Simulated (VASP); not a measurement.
# Mn3Al (Fm-3m) in VASP: single point with PBEsol+D4

Aim: the single point of Mn3Al with PBEsol+D4.

All numbers are computed with VASP 6.6.1; they aren't measurements. Logs are shortened: lines on timing, memory, paths and dates and some standing lists are left out, and cuts for length are marked.

### 1 The cell of the first run

The structure is cubic, space group Fm-3m (No. 225). Conventional cell: a = 5.716 Å, b = 5.716 Å, c = 5.716 Å, α = 90.00°, β = 90.00°, γ = 90.00°. Mn (site symmetry -43m) has 4 Al at 2.48 Å and 10 Mn at 2.48 to 2.86 Å within 3.3 Å. Within 3.3 Å of Mn (site symmetry m-3m) lie 8 Mn at 2.48 Å and 6 Al at 2.86 Å. Within 3.3 Å of Al (site symmetry m-3m) lie 14 Mn at 2.48 to 2.86 Å.

### 2 Single point, PBEsol+D4

The input, INCAR:

```
PREC     = Accurate       # precision mode
ENCUT    = 500            # plane-wave cutoff, eV
EDIFF    = 1E-6           # SCF threshold, eV
ISMEAR   = -1             # smearing method
SIGMA    = 0.1            # smearing width, eV
LREAL    = F              # projectors in reciprocal space
LASPH    = T              # aspherical terms in the spheres
NELM     = 120            # most SCF steps
ALGO     = Normal         # electronic algorithm
ISIF     = 2              # what is computed and relaxed
LWAVE    = F              # write WAVECAR
LCHARG   = T              # write CHGCAR
GGA      = PS             # functional
IVDW     = 13             # dispersion correction
LELF     = T              # ELF
LVHAR    = T            
NBANDS   = 52             # bands
GGA_COMPAT= F
```

The input, KPOINTS:

```
regular mesh
0
Gamma
  6 6 6
```

The input, POSCAR:

```
Mn3Al
1.0
    0.0000000000      2.8580280000      2.8580280000
    2.8580280000      0.0000000000      2.8580280000
    5.7160560000      5.7160560000      0.0000000000
Mn Al
6 2
Direct
    0.7500000000      0.7500000000      0.3750000000
    0.2500000000      0.2500000000      0.1250000000
    0.0000000000      0.0000000000      0.0000000000
    0.7500000000      0.7500000000      0.8750000000
    0.2500000000      0.2500000000      0.6250000000
    0.0000000000      0.0000000000      0.5000000000
    0.5000000000      0.5000000000      0.2500000000
    0.5000000000      0.5000000000      0.7500000000
```

Potentials or basis: VASP PAW PBE potentials, release 64 (Mn_pv, Al).

On the command line:

```bash
cat potpaw_PBE.64/Mn_pv/POTCAR potpaw_PBE.64/Al/POTCAR > POTCAR
mpirun -np 1 vasp_std > vasp.out
```

OUTCAR:

```text
PREC = Accurate
   ENCUT = 500
   EDIFF = 1E-6
   ISMEAR = -1
   LREAL = F
   LASPH = T
   NELM = 120
   ISIF = 2
   GGA = PS
   IVDW = 13

 ion  position               nearest neighbor table
   1  0.750  0.750  0.375-   7 2.48   7 2.48   6 2.48   6 2.48   7 2.48   8 2.48   3 2.48   6 2.48
                             5 2.86   2 2.86   2 2.86   5 2.86   2 2.86   5 2.86
   2  0.250  0.250  0.125-   3 2.48   3 2.48   7 2.48   7 2.48   7 2.48   8 2.48   3 2.48   6 2.48
                             4 2.86   4 2.86   1 2.86   4 2.86   1 2.86   1 2.86
   3  0.000  0.000  0.000-   4 2.48   4 2.48   2 2.48   2 2.48   4 2.48   5 2.48   1 2.48   2 2.48
                             7 2.86   8 2.86   8 2.86   7 2.86   8 2.86   7 2.86
   4  0.750  0.750  0.875-   8 2.48   8 2.48   3 2.48   3 2.48   7 2.48   8 2.48   3 2.48   6 2.48
                             5 2.86   5 2.86   2 2.86   2 2.86   5 2.86   2 2.86
   5  0.250  0.250  0.625-   6 2.48   6 2.48   8 2.48   8 2.48   7 2.48   8 2.48   3 2.48   6 2.48
                             4 2.86   1 2.86   1 2.86   4 2.86   1 2.86   4 2.86
   6  0.000  0.000  0.500-   1 2.48   1 2.48   5 2.48   5 2.48   4 2.48   5 2.48   1 2.48   2 2.48
                             7 2.86   8 2.86   7 2.86   7 2.86   8 2.86   8 2.86
   7  0.500  0.500  0.250-   2 2.48   2 2.48   1 2.48   1 2.48   4 2.48   5 2.48   1 2.48   2 2.48
                             3 2.86   6 2.86   3 2.86   3 2.86   6 2.86   6 2.86
   8  0.500  0.500  0.750-   5 2.48   5 2.48   4 2.48   4 2.48   4 2.48   5 2.48   1 2.48   2 2.48
                             6 2.86   6 2.86   3 2.86   3 2.86   6 2.86   3 2.86

  LATTYP: Found a trigonal (rhomboedric) cell.
 ALAT       =     7.0007102706
 COS(alpha) =     0.8333333333

  Lattice vectors:

 A1 = (   5.7160560000,   2.8580280000,  -2.8580280000)
 A2 = (   2.8580280000,   2.8580280000,  -5.7160560000)
 A3 = (   2.8580280000,   5.7160560000,  -2.8580280000)

Analysis of symmetry for initial positions (statically):
=====================================================================
 Subroutine PRICEL returns following result:

  LATTYP: Found a face centered cubic cell.
 ALAT       =     5.7160560000

  Lattice vectors:

 A1 = (   0.0000000000,   2.8580280000,   2.8580280000)
 A2 = (   2.8580280000,   0.0000000000,   2.8580280000)
 A3 = (   2.8580280000,   2.8580280000,   0.0000000000)

   2 primitive cells build up your supercell.

 Routine SETGRP: Setting up the symmetry group for a
 trigonal (rhombohedral) supercell.

 Subroutine GETGRP returns: Found 12 space group operations
 (whereof 12 operations were pure point group operations)
 out of a pool of 12 trial point group operations.

[... 136 lines left out ...]
   POTIM  = 0.5000    time-step for ionic-motion
   TEBEG  =    0.0;   TEEND  =   0.0 temperature during run
   PSTRESS=    0.0 pullay stress
   NELECT =      84.0000    total number of electrons
   NUPDOWN=      -1.0000    fix difference up-down
   EMIN   =  10.00;   EMAX   =-10.00  energy-range for DOS
   EFERMI =   0.00;   METHOD = LEGACY
   ISMEAR =    -1;   SIGMA  =   0.10  broadening in eV -4-tet -1-fermi 0-gaus
   EFERMI_NEDOS =   21; number of points for ismear=-14 and -15
   IALGO  =     38    algorithm
   IMIX   =      4    mixing-type and parameters
     AMIX     =   0.40;   BMIX     =  1.00
     AMIX_MAG =   1.60;   BMIX_MAG =  1.00
  volume/ion in A,a.u.               =      11.67        78.77
  Fermi-wavevector in a.u.,A,eV,Ry     =   1.580331  2.986393 33.979826  2.497447
  Thomas-Fermi vector in A             =   2.680575
   LORBIT       =      0    0 simple, 1 ext, 2 COOP (PROOUT), +10 PAW based schemes
   GGA     = PS    functional components
   LHFCALC =     F    Hartree Fock is set to
   AEXX    =    0.0000 exact exchange contribution
   IVDW    =    13    specifies the selected vdW correction
   LEPSILON=     F    determine dielectric tensor
   LRPA    =     F    only Hartree local field effects (RPA)
 non-spin polarized calculation
  energy-cutoff  :      500.00
  volume of cell :       93.38
 maximum number of plane-waves:      2413
 NGX is ok and might be reduce to    30
   NGX = 15   NGY = 15   NGZ = 29

 number of electron      84.0000079 magnetization

 Free energy of the ion-electron system (eV)
  ---------------------------------------------------
  ext. energy  EPLUGINS =         0.00000000
  ---------------------------------------------------
  free energy    TOTEN  =       -66.89783774 eV

  energy without entropy =      -66.47813753  energy(sigma->0) =      -66.68798763

 E-fermi :   9.7470     XC(G=0): -13.1508

 val. band max:        9.7457549075   @ k =  -0.1667   0.3333   0.1667
 cond. band min:       9.7527875779   @ k =   0.5000   0.1667   0.1667
 fundamental gap:      0.0070326705
 Fermi energy:         9.7469915827

 k-point     1 :       0.0000    0.0000    0.0000
  band No.  band energies     occupation
      1     -38.5315      2.00000
      2     -38.5315      2.00000
      3     -38.5153      2.00000
      4     -38.5153      2.00000
      5     -38.5139      2.00000
      6     -38.5134      2.00000
[... 1309 lines left out ...]
     51      11.8509      0.00000
     52      11.8509      0.00000

 [... further k-points ...]

------------------------ aborting loop because EDIFF is reached ----------------------------------------

  DFT-D4 for vdW energy calculation

  Edisp (eV):   -1.81432

  FORCE on cell =-STRESS in cart. coord.  units (eV):
  Direction    XX          YY          ZZ          XY          YZ          ZX
  --------------------------------------------------------------------------------------
  -------------------------------------------------------------------------------------
  Total      -8.87880    -8.87880    -8.87880     0.02902    -0.02902    -0.02902
  in kB    -152.33693  -152.33693  -152.33693     0.49798    -0.49798    -0.49798
  external pressure =     -152.34 kB  Pullay stress =        0.00 kB

 VOLUME and BASIS-vectors are now :
 -----------------------------------------------------------------------------
  energy-cutoff  :      500.00
  volume of cell :       93.38
      direct lattice vectors                 reciprocal lattice vectors
     0.000000000  2.858028000  2.858028000    -0.174945802  0.174945802  0.174945802
     2.858028000  0.000000000  2.858028000     0.174945802 -0.174945802  0.174945802
     5.716056000  5.716056000  0.000000000     0.087472901  0.087472901 -0.087472901

 POSITION                                       TOTAL-FORCE (eV/Angst)
 -----------------------------------------------------------------------------------
      4.28704      4.28704      4.28704         0.006614      0.006614     -0.006614
      1.42901      1.42901      1.42901        -0.006614     -0.006614      0.006614
      0.00000      0.00000      0.00000        -0.000000     -0.000000     -0.000000
      7.14507      7.14507      4.28704         0.006614      0.006614     -0.006614
      4.28704      4.28704      1.42901        -0.006614     -0.006614      0.006614
      2.85803      2.85803      0.00000        -0.000000     -0.000000     -0.000000
      2.85803      2.85803      2.85803         0.000000     -0.000000     -0.000000
      5.71606      5.71606      2.85803         0.000000     -0.000000     -0.000000
 -----------------------------------------------------------------------------------
    total drift:                                0.000000      0.000000     -0.000000

  FREE ENERGIE OF THE ION-ELECTRON SYSTEM (eV)
  ---------------------------------------------------
  free  energy   TOTEN  =       -68.7121625700 eV

  energy  without entropy=      -68.2924623624  energy(sigma->0) =      -68.50231247
```

stdout:

```text
POSCAR found type information on POSCAR MnAl
 POSCAR found :  2 types and       8 ions
 scaLAPACK will be used
 -----------------------------------------------------------------------------
|                                                                             |
|                                                                             |
|     You enforced a specific xc type in the INCAR file but a different       |
|     I HOPE YOU KNOW WHAT YOU ARE DOING!                                     |
|                                                                             |
 -----------------------------------------------------------------------------

 LDA part: xc-table for (Slater+PW92), standard interpolation
 POSCAR, INCAR and KPOINTS ok, starting setup
 FFT: planning ... GRIDC
 FFT: planning ... GRID_SOFT
 FFT: planning ... GRID
 WAVECAR not read
 entering main loop
```

Run time: 3.1 min. Hardware: 1 thread of Intel Xeon 8481C, shared host; peak memory 0.28 GiB.

Results:

* Free energy: -68.7122 eV
* Pressure: -15.2 GPa
* Band gap on the k mesh: zero (bands 42 and 43 overlap by 0.54 eV)
* Dispersion energy per atom: -0.227 eV

Levels at points of the mesh, in eV from the Fermi level:
| k point | band 40 | band 41 | band 42 | band 43 | band 44 | band 45 |
| --- | --- | --- | --- | --- | --- | --- |
| (0.00, 0.00, 0.00) | 0.42 | 0.42 | 0.44 | 0.44 | 0.45 | 0.46 |
| (0.50, 0.00, 0.00) | -0.66 | -0.33 | -0.33 | 0.36 | 0.38 | 0.40 |
| (0.00, 0.00, 0.50) | -0.13 | -0.13 | -0.13 | 0.43 | 0.43 | 0.43 |
| (0.50, 0.00, 0.50) | -0.77 | -0.11 | -0.11 | 0.02 | 0.02 | 0.36 |

Caveat: the cell stands under tension; the PAW data sets were made with another functional, which shifts forces and pressure a little; the run has no spin polarisation. Spin polarisation is off, so any magnetic state and its effect on volume and gap are missing.
